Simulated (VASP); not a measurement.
**Which magnetic order does CrPdO2 take?**

Is CrPdO2 a ferromagnet or an antiferromagnet at this level? The start is a computed cell from the Materials Project.

Main program and level: VASP 6.6.1; PBE, DFT+U (Cr d 3.5 eV), spin-polarised, from parallel moments; plane waves and PAW (Cr_pv, Pd, O), in the first sound run; inputs show where later runs differ.

## Step 1: The structure

The structure is trigonal, space group R-3m (No. 166). The conventional cell has a = 2.944 Å, b = 2.944 Å, c = 18.058 Å, α = 90.00°, β = 90.00°, γ = 120.00°. Cr has 6 O at 1.97 Å nearest. Nearest to Pd lie 2 O at 2.01 Å. Nearest to O lie 3 Cr at 1.97 Å and 1 Pd at 2.01 Å. Farther neighbours and most contacts between anions are not listed.

Structure file:

```cif
data_structure
_symmetry_space_group_name_H-M 'R-3m:H'
_symmetry_Int_Tables_number 166
_cell_length_a 2.9441
_cell_length_b 2.9441
_cell_length_c 18.0582
_cell_angle_alpha 90.000
_cell_angle_beta 90.000
_cell_angle_gamma 120.000
_cell_volume 135.55
loop_
_atom_site_label
_atom_site_type_symbol
_atom_site_symmetry_multiplicity
_atom_site_Wyckoff_symbol
_atom_site_fract_x
_atom_site_fract_y
_atom_site_fract_z
_atom_site_occupancy
Cr1 Cr 3 b 0.33333 0.66667 0.16667 1
Pd1 Pd 3 a 0.00000 0.00000 0.00000 1
O1 O 6 c 0.66667 0.33333 0.22201 1
```

## Step 2: Magnetic order, 4 atoms, start order ferro

Each run starts from other signs of the moments at the same geometry and cutoff; gentle mixing helps it keep them. Any wave vector in a name is a fraction of the reciprocal vectors of the first cell as typed.

Contents of INCAR:

```
SYSTEM = CrPdO2
PREC = Accurate
ENCUT = 480
EDIFF = 1E-06
NELM = 150
ISMEAR = -1
SIGMA = 0.02
LREAL = .FALSE.
ALGO = Normal
GGA = PE
NBANDS = 23
ISPIN = 2
MAGMOM = 3 0 0 0
LDAU = .TRUE.
LDAUTYPE = 2
LDAUL = 2 -1 -1
LDAUU = 3.5 0 0
LDAUJ = 0 0 0
LDAUPRINT = 1
LASPH = .TRUE.
LMAXMIX = 4
LORBIT = 11
LWAVE = .FALSE.
LCHARG = .TRUE.
KPAR = 4
AMIX = 0.2
BMIX = 1E-04
AMIX_MAG = 0.8
BMIX_MAG = 1E-04
```

Contents of POSCAR:

```
CrPdO2
1.0
    1.4720562901      0.8498920953      6.0193976397
   -1.4720562901      0.8498920953      6.0193976397
    0.0000000000     -1.6997841907      6.0193976397
Cr Pd O
1 1 2
Direct
    0.5000000000      0.5000000000      0.5000000000
    0.0000000000      0.0000000000      0.0000000000
    0.8886740900      0.8886740900      0.8886740900
    0.1113259100      0.1113259100      0.1113259100
```

Contents of KPOINTS:

```
Automatic mesh
0
Gamma
10 10 10
0 0 0
```

PAW data sets: Cr_pv, Pd and O (PBE family, release 64).

The run is started by

```sh
> mpirun -np 4 vasp_std
```

What it wrote:

```text
[banner, memory and clock lines left out]
running    4 mpi-ranks, on    1 nodes
 distrk:  each k-point on    1 cores,    4 groups
 distr:  one band on    1 cores,    1 groups

 POSCAR found type information on POSCAR CrPdO
 POSCAR found :  3 types and       4 ions
 LDA part: xc-table for (Slater+PW92), standard interpolation
 POSCAR, INCAR and KPOINTS ok, starting setup
 FFT: planning ... GRIDC
 FFT: planning ... GRID_SOFT
 FFT: planning ... GRID
 WAVECAR not read
 entering main loop
       N       E                     dE             d eps       ncg     rms          rms(c)
DAV:   1     0.328133622017E+03    0.32813E+03   -0.17702E+04 10688   0.146E+03
DAV:   2    -0.114439483440E+02   -0.33958E+03   -0.32121E+03 12158   0.417E+02
DAV:   3    -0.322189788251E+02   -0.20775E+02   -0.20518E+02 11850   0.114E+02
DAV:   4    -0.325031993921E+02   -0.28422E+00   -0.28403E+00 12733   0.138E+01
DAV:   6    -0.330550830640E+02   -0.54508E+00   -0.32173E+01 14111   0.488E+01    0.438E+01
DAV:   7    -0.275217858404E+02    0.55333E+01   -0.50079E+01 13414   0.469E+01    0.154E+01
DAV:   8    -0.278373474556E+02   -0.31556E+00   -0.28151E+00 13008   0.142E+01    0.104E+01
DAV:   9    -0.278689240216E+02   -0.31577E-01   -0.69132E-01 13858   0.113E+01    0.688E+00
DAV:  10    -0.279422266505E+02   -0.73303E-01   -0.12117E-01 12552   0.341E+00    0.424E+00
DAV:  11    -0.280300053971E+02   -0.87779E-01   -0.66045E-02 13217   0.419E+00    0.114E+00
DAV:  12    -0.280352856998E+02   -0.52803E-02   -0.10025E-02 12470   0.129E+00    0.540E-01
DAV:  13    -0.280313860193E+02    0.38997E-02   -0.40557E-03 12808   0.808E-01    0.301E-01
DAV:  14    -0.280302436117E+02    0.11424E-02   -0.95094E-04 12782   0.332E-01    0.248E-01
DAV:  15    -0.280290980357E+02    0.11456E-02   -0.17867E-03 13523   0.621E-01    0.142E-01
DAV:  16    -0.280290590973E+02    0.38938E-04   -0.75115E-04 12584   0.250E-01    0.832E-02
DAV:  17    -0.280290750422E+02   -0.15945E-04   -0.87749E-05 11746   0.851E-02    0.372E-02
DAV:  18    -0.280290769250E+02   -0.18828E-05   -0.17248E-05 12531   0.317E-02    0.170E-02
DAV:  19    -0.280290756862E+02    0.12388E-05   -0.37709E-06 10132   0.223E-02    0.111E-02
DAV:  20    -0.280290746700E+02    0.10162E-05   -0.23848E-06  8971   0.230E-02    0.425E-03
DAV:  21    -0.280290746554E+02    0.14566E-07   -0.10713E-06  6500   0.110E-02
   1 F= -.28029075E+02 E0= -.28028176E+02  d E =-.179637E-02  mag=     2.8380
```

Run time: 4.2 min. Hardware: 4 MPI ranks of Intel Xeon 6975P-C (Granite Rapids), shared host; peak memory 2.1 GiB; 13 min of CPU time.

The logs omit lines about the potential files and the build; timing stands in the text.

From OUTCAR (step 2):

```text
ion  position               nearest neighbor table
   1  0.500  0.500  0.500-   4 1.97   3 1.97   4 1.97   4 1.97   3 1.97   3 1.97
   2  0.000  0.000  0.000-   3 2.01   4 2.01
   3  0.889  0.889  0.889-   1 1.97   1 1.97   1 1.97   2 2.01
   4  0.111  0.111  0.111-   1 1.97   1 1.97   1 1.97   2 2.01

  LATTYP: Found a trigonal (rhomboedric) cell.
 ALAT       =     6.2547913026
 COS(alpha) =     0.8892220859

 Subroutine GETGRP returns: Found 12 space group operations
 (whereof 12 operations were pure point group operations)

The static configuration has the point symmetry D_3d.

 Found    116 irreducible k-points:

   k-points           NKPTS =    116   k-points in BZ     NKDIM =    116   number of bands    NBANDS=     23

   dimension x,y,z NGX =    48 NGY =   48 NGZ =   48
   dimension x,y,z NGXF=    96 NGYF=   96 NGZF=   96

   ENCUT  =  480.0 eV  35.28 Ry    5.94 a.u.  11.17 11.17 11.17*2*pi/ulx,y,z

   NELECT =      34.0000    total number of electrons

 k-points in reciprocal lattice and weights: Automatic mesh
   0.00000000  0.00000000  0.00000000       0.001
   0.10000000  0.00000000  0.00000000       0.006
   0.20000000  0.00000000  0.00000000       0.006
   0.30000000  0.00000000 -0.00000000       0.006
   0.40000000  0.00000000 -0.00000000       0.006
   0.50000000  0.00000000  0.00000000       0.003
   0.10000000  0.10000000  0.00000000       0.006
   0.20000000  0.10000000  0.00000000       0.012
   0.30000000  0.10000000  0.00000000       0.012
[...]
-0.40000000  0.50000000  0.40000000       0.006
   0.50000000  0.50000000  0.50000000       0.001

atom =   1  type =  1  l = 2

 onsite density matrix

spin component  1

  0.7311 -0.0000  0.0000  0.2939 -0.0000
 -0.0000  0.5408 -0.0000  0.0000  0.2939
  0.0000 -0.0000  0.9456  0.0000 -0.0000
  0.2939  0.0000  0.0000  0.5408 -0.0000
 -0.0000  0.2939 -0.0000 -0.0000  0.7311

spin component  2

  0.1249 -0.0000  0.0000 -0.0859 -0.0000
 -0.0000  0.1609  0.0000  0.0000 -0.0859
  0.0000  0.0000  0.0438  0.0000 -0.0000
 -0.0859  0.0000  0.0000  0.1609 -0.0000
 -0.0000 -0.0859 -0.0000 -0.0000  0.1249

 occupancies and eigenvectors

  o =  0.0438  v =  0.0000  0.0000  0.0000  0.0000  0.0000  0.0000 -0.0000 -1.0000  0.0000 -0.0000      0.0000  0.0000  0.0000  0.0000  0.0000  0.0000  0.0000  0.0000  0.0000  0.0000
  o =  0.0552  v =  0.0000  0.0000  0.0000  0.0000  0.0000  0.0000 -0.6304  0.0000  0.0000 -0.7763      0.0000  0.0000  0.0000  0.0000  0.0000  0.0000  0.0000  0.0000  0.0000  0.0000
  o =  0.0552  v =  0.0000  0.0000  0.0000  0.0000  0.0000 -0.7763  0.0000  0.0000 -0.6304 -0.0000      0.0000  0.0000  0.0000  0.0000  0.0000  0.0000  0.0000  0.0000  0.0000  0.0000
  o =  0.2307  v =  0.0000  0.0000  0.0000  0.0000  0.0000  0.0000 -0.7763 -0.0000  0.0000  0.6304      0.0000  0.0000  0.0000  0.0000  0.0000  0.0000  0.0000  0.0000  0.0000  0.0000
  o =  0.2307  v =  0.0000  0.0000  0.0000  0.0000  0.0000  0.6304  0.0000  0.0000 -0.7763 -0.0000      0.0000  0.0000  0.0000  0.0000  0.0000  0.0000  0.0000  0.0000  0.0000  0.0000
  o =  0.3270  v =  0.0000 -0.8087  0.0000  0.0000  0.5883  0.0000  0.0000  0.0000  0.0000  0.0000      0.0000  0.0000  0.0000  0.0000  0.0000  0.0000  0.0000  0.0000  0.0000  0.0000
  o =  0.3270  v =  0.5883  0.0000 -0.0000 -0.8087  0.0000  0.0000  0.0000  0.0000  0.0000  0.0000      0.0000  0.0000  0.0000  0.0000  0.0000  0.0000  0.0000  0.0000  0.0000  0.0000
  o =  0.9449  v =  0.0000 -0.5883 -0.0000  0.0000 -0.8087  0.0000  0.0000  0.0000  0.0000  0.0000      0.0000  0.0000  0.0000  0.0000  0.0000  0.0000  0.0000  0.0000  0.0000  0.0000
  o =  0.9449  v = -0.8087  0.0000 -0.0000 -0.5883  0.0000  0.0000  0.0000  0.0000  0.0000  0.0000      0.0000  0.0000  0.0000  0.0000  0.0000  0.0000  0.0000  0.0000  0.0000  0.0000
  o =  0.9456  v =  0.0000  0.0000 -1.0000  0.0000  0.0000  0.0000  0.0000  0.0000  0.0000  0.0000      0.0000  0.0000  0.0000  0.0000  0.0000  0.0000  0.0000  0.0000  0.0000  0.0000

 average (electrostatic) potential at core
       1 -69.5605       2 -73.3152       3 -68.7702       4 -68.7702

 E-fermi :   7.1080

 spin component 1
 k-point     1 :       0.0000    0.0000    0.0000
  band No.  band energies     occupation
    ...
     15       4.9481      1.00000
     16       4.9481      1.00000
     17       5.2413      1.00000
     18       5.8651      1.00000
     19       5.8651      1.00000
     20      10.0591      0.00000
     21      10.5898      0.00000
     22      10.5898      0.00000
     23      12.3599      0.00000

 k-point     2 :       0.1000    0.0000    0.0000
  band No.  band energies     occupation
    ...
     15       4.9184      1.00000
     16       5.0910      1.00000
     17       5.2987      1.00000
     18       5.7920      1.00000
     19       5.9732      1.00000
     20      10.1724      0.00000
     21      10.3779      0.00000
     22      10.5409      0.00000
     23      12.3597      0.00000

 k-point     3 :       0.2000    0.0000    0.0000
  band No.  band energies     occupation
    ...
     15       5.0156      1.00000
     16       5.4234      1.00000
     17       5.4989      1.00000
     18       5.7543      1.00000
     19       6.1806      1.00000
     20       9.8675      0.00000
     21      10.4407      0.00000
     22      10.6109      0.00000
     23      12.3594      0.00000

 k-point     4 :       0.3000    0.0000   -0.0000
  band No.  band energies     occupation
    ...
     15       5.0808      1.00000
     16       5.7605      1.00000
     17       6.0477      1.00000
     18       6.0537      1.00000
     19       6.2503      1.00000
     20       9.7707      0.00000
     21      10.3716      0.00000
     22      10.7948      0.00000
     23      12.3590      0.00000

 k-point     5 :       0.4000    0.0000   -0.0000
  band No.  band energies     occupation
    ...
     14       5.0408      1.00000
     15       5.2295      1.00000
     16       5.6369      1.00000
     17       6.1370      1.00000
     18       6.5556      1.00000
     19       7.2545      0.00066
     20       9.9163      0.00000
     21      10.3561      0.00000
     22      10.8001      0.00000
     23      12.3590      0.00000

 k-point     6 :       0.5000    0.0000    0.0000
  band No.  band energies     occupation
    ...
     14       5.0801      1.00000
     15       5.3599      1.00000
     16       5.4903      1.00000
     17       6.0403      1.00000
     18       6.7619      1.00000
     19       7.9771      0.00000
     20      10.0100      0.00000
     21      10.3582      0.00000
     22      10.7447      0.00000
     23      12.3592      0.00000

  Total        2.6155488      2.6155488      1.8392394      0.0000000     -0.0000000      0.0000000
  in kB       92.7429540     92.7429540     65.2163305      0.0000000     -0.0000000      0.0000000
  external PRESSURE =      83.5674128 kB  Pullay stress =       0.0000000 kB

  energy-cutoff  :      480.00
  volume of cell :       45.18
      direct lattice vectors                 reciprocal lattice vectors
     1.472056290  0.849892095  6.019397640     0.339660924  0.196103326  0.055376527
    -1.472056290  0.849892095  6.019397640    -0.339660924  0.196103326  0.055376527
     0.000000000 -1.699784191  6.019397640     0.000000000 -0.392206652  0.055376527

 POSITION                                       TOTAL-FORCE (eV/Angst)
 -----------------------------------------------------------------------------------
      0.00000     -0.00000      9.02910         0.000000      0.000000      0.000000
      0.00000      0.00000      0.00000        -0.000000      0.000000      0.000000
      0.00000     -0.00000     16.04785         0.000000     -0.000000      0.502774
      0.00000     -0.00000      2.01034         0.000000      0.000000     -0.502774
 -----------------------------------------------------------------------------------
    total drift:                                0.000000     -0.000000      0.000000

  FREE ENERGIE OF THE ION-ELECTRON SYSTEM (eV)
  ---------------------------------------------------
  free  energy   TOTEN  =       -28.0290746554 eV

  energy  without entropy=      -28.0272782821  energy(sigma->0) =      -28.02817647

 total charge
# of ion       s       p       d       tot
------------------------------------------
    1        0.315   6.377   4.071  10.763
    2        0.441   0.419   8.444   9.304
    3        1.559   3.515   0.000   5.074
    4        1.559   3.515   0.000   5.074
--------------------------------------------------
tot          3.873  13.826  12.515  30.215

 magnetization (x)
# of ion       s       p       d       tot
------------------------------------------
    1        0.029   0.028   2.868   2.926
    2       -0.001   0.000  -0.093  -0.093
    3       -0.003  -0.032   0.000  -0.035
    4       -0.003  -0.032   0.000  -0.035
--------------------------------------------------
tot          0.022  -0.035   2.775   2.762

[... 6 further parts left out ...]
```

The cell holds one magnetic atom, so no antiferromagnetic order fits into it.

This step gave:

```
electronic cycles                                 : 21
electrons                                         : 34
free energy (TOTEN)                               : -28.03 eV
energy at zero smearing                           : -28.03 eV
Fermi energy                                      : 7.108 eV
moment of the cell, from the last line of the log : 2.838 μB
metallic                                          : yes
```

Spin moment in the PAW sphere by atom:

| atom | spin moment in the PAW sphere (μB) |
| --- | --- |
| Cr1 | 2.93 |
| Pd2 | -0.09 |
| O3 | -0.04 |
| O4 | -0.04 |

Force by atom:

| atom | x (eV/Å) | y (eV/Å) | z (eV/Å) | size |
| --- | --- | --- | --- | --- |
| Cr1 | 0.000 | 0.000 | 0.000 | 0.000 |
| Pd2 | 0.000 | 0.000 | 0.000 | 0.000 |
| O3 | 0.000 | 0.000 | 0.503 | 0.503 |
| O4 | 0.000 | 0.000 | -0.503 | 0.503 |

Spin density in the ac plane of the conventional cell at fractional y = 0.000, with atoms of Cr and Pd and O within 0.2 Å of it.

Ten even steps from '_' (-0.1 e/Å³) to '@' (2.7 e/Å³), each cell a mean:
```
____________________________
____________________________
____________________________
______________..____________
____________________________
____________________________
____________________________
____________________________
____________________________
____________________________
..________________________..
@@##==::____________..::++%%
##++--..______________..--**
____________________________
____________________________
____________________________
____________________________
____________________________
____________________________
____________________________
____________________________
____________________________
____________________________
____________________________
```
Columns run along a (2.9 Å), rows up along c (18.1 Å), edges of the conventional cell, whose origin can differ from the input's. Atoms in or near the plane, at fractional coordinates: Cr at (0.00, 0.50), Pd at (0.00, 0.00), O at (0.00, 0.89), O at (0.00, 0.11).

Valence density in the ac plane of the conventional cell at fractional y = 0.000, with atoms of Cr and Pd and O within 0.2 Å of it. It is the smooth field of the valence electrons, not physical close to the nuclei.

Ten steps, logarithmic in the rise over the least value, from '0' (0.05 × 1e0 e/Å³) to '9' (8.79 × 1e0 e/Å³), each cell a mean:
```
77754221234677
65432100012355
98764211124689
66543334333456
11122344432111
00012334332100
00011222221000
11123444433211
11123344432211
00011222211000
43322333332233
99864322234789
98753333334689
22122333332222
00011222221100
11123444433211
11123344432211
00001222211000
00012344432100
11122344432211
77643333334567
98753211124678
55432100112345
88764321235678
```
Columns run along a (2.9 Å), rows up along c (18.1 Å), edges of the conventional cell, whose origin can differ from the input's. Atoms in or near the plane, at fractional coordinates: Cr at (0.00, 0.50), Pd at (0.00, 0.00), O at (0.00, 0.89), O at (0.00, 0.11).

The largest moment at the end is 2.93 μB, and the moments of the cell sum to 2.84 μB.

[end of part 1 of 3]

[Lines on the potential files, build, host, timing and source positions are cut from VASP's logs without a mark.]

[Logs are printed without paths, hosts, clocks, repeated set-up lines and the standing remarks that a program may print on its own settings, such as how far it seeks lower states.]

[Hosts, paths, dates, database ids (printed as entryN), source tags and the programs' standing remarks are cut or masked in the printed files.]

[Runs that stopped without an error message from VASP are left out.]

[In band tables of VASP the shares of atoms and orbitals are scaled to a sum of 1 inside the atoms' spheres.]
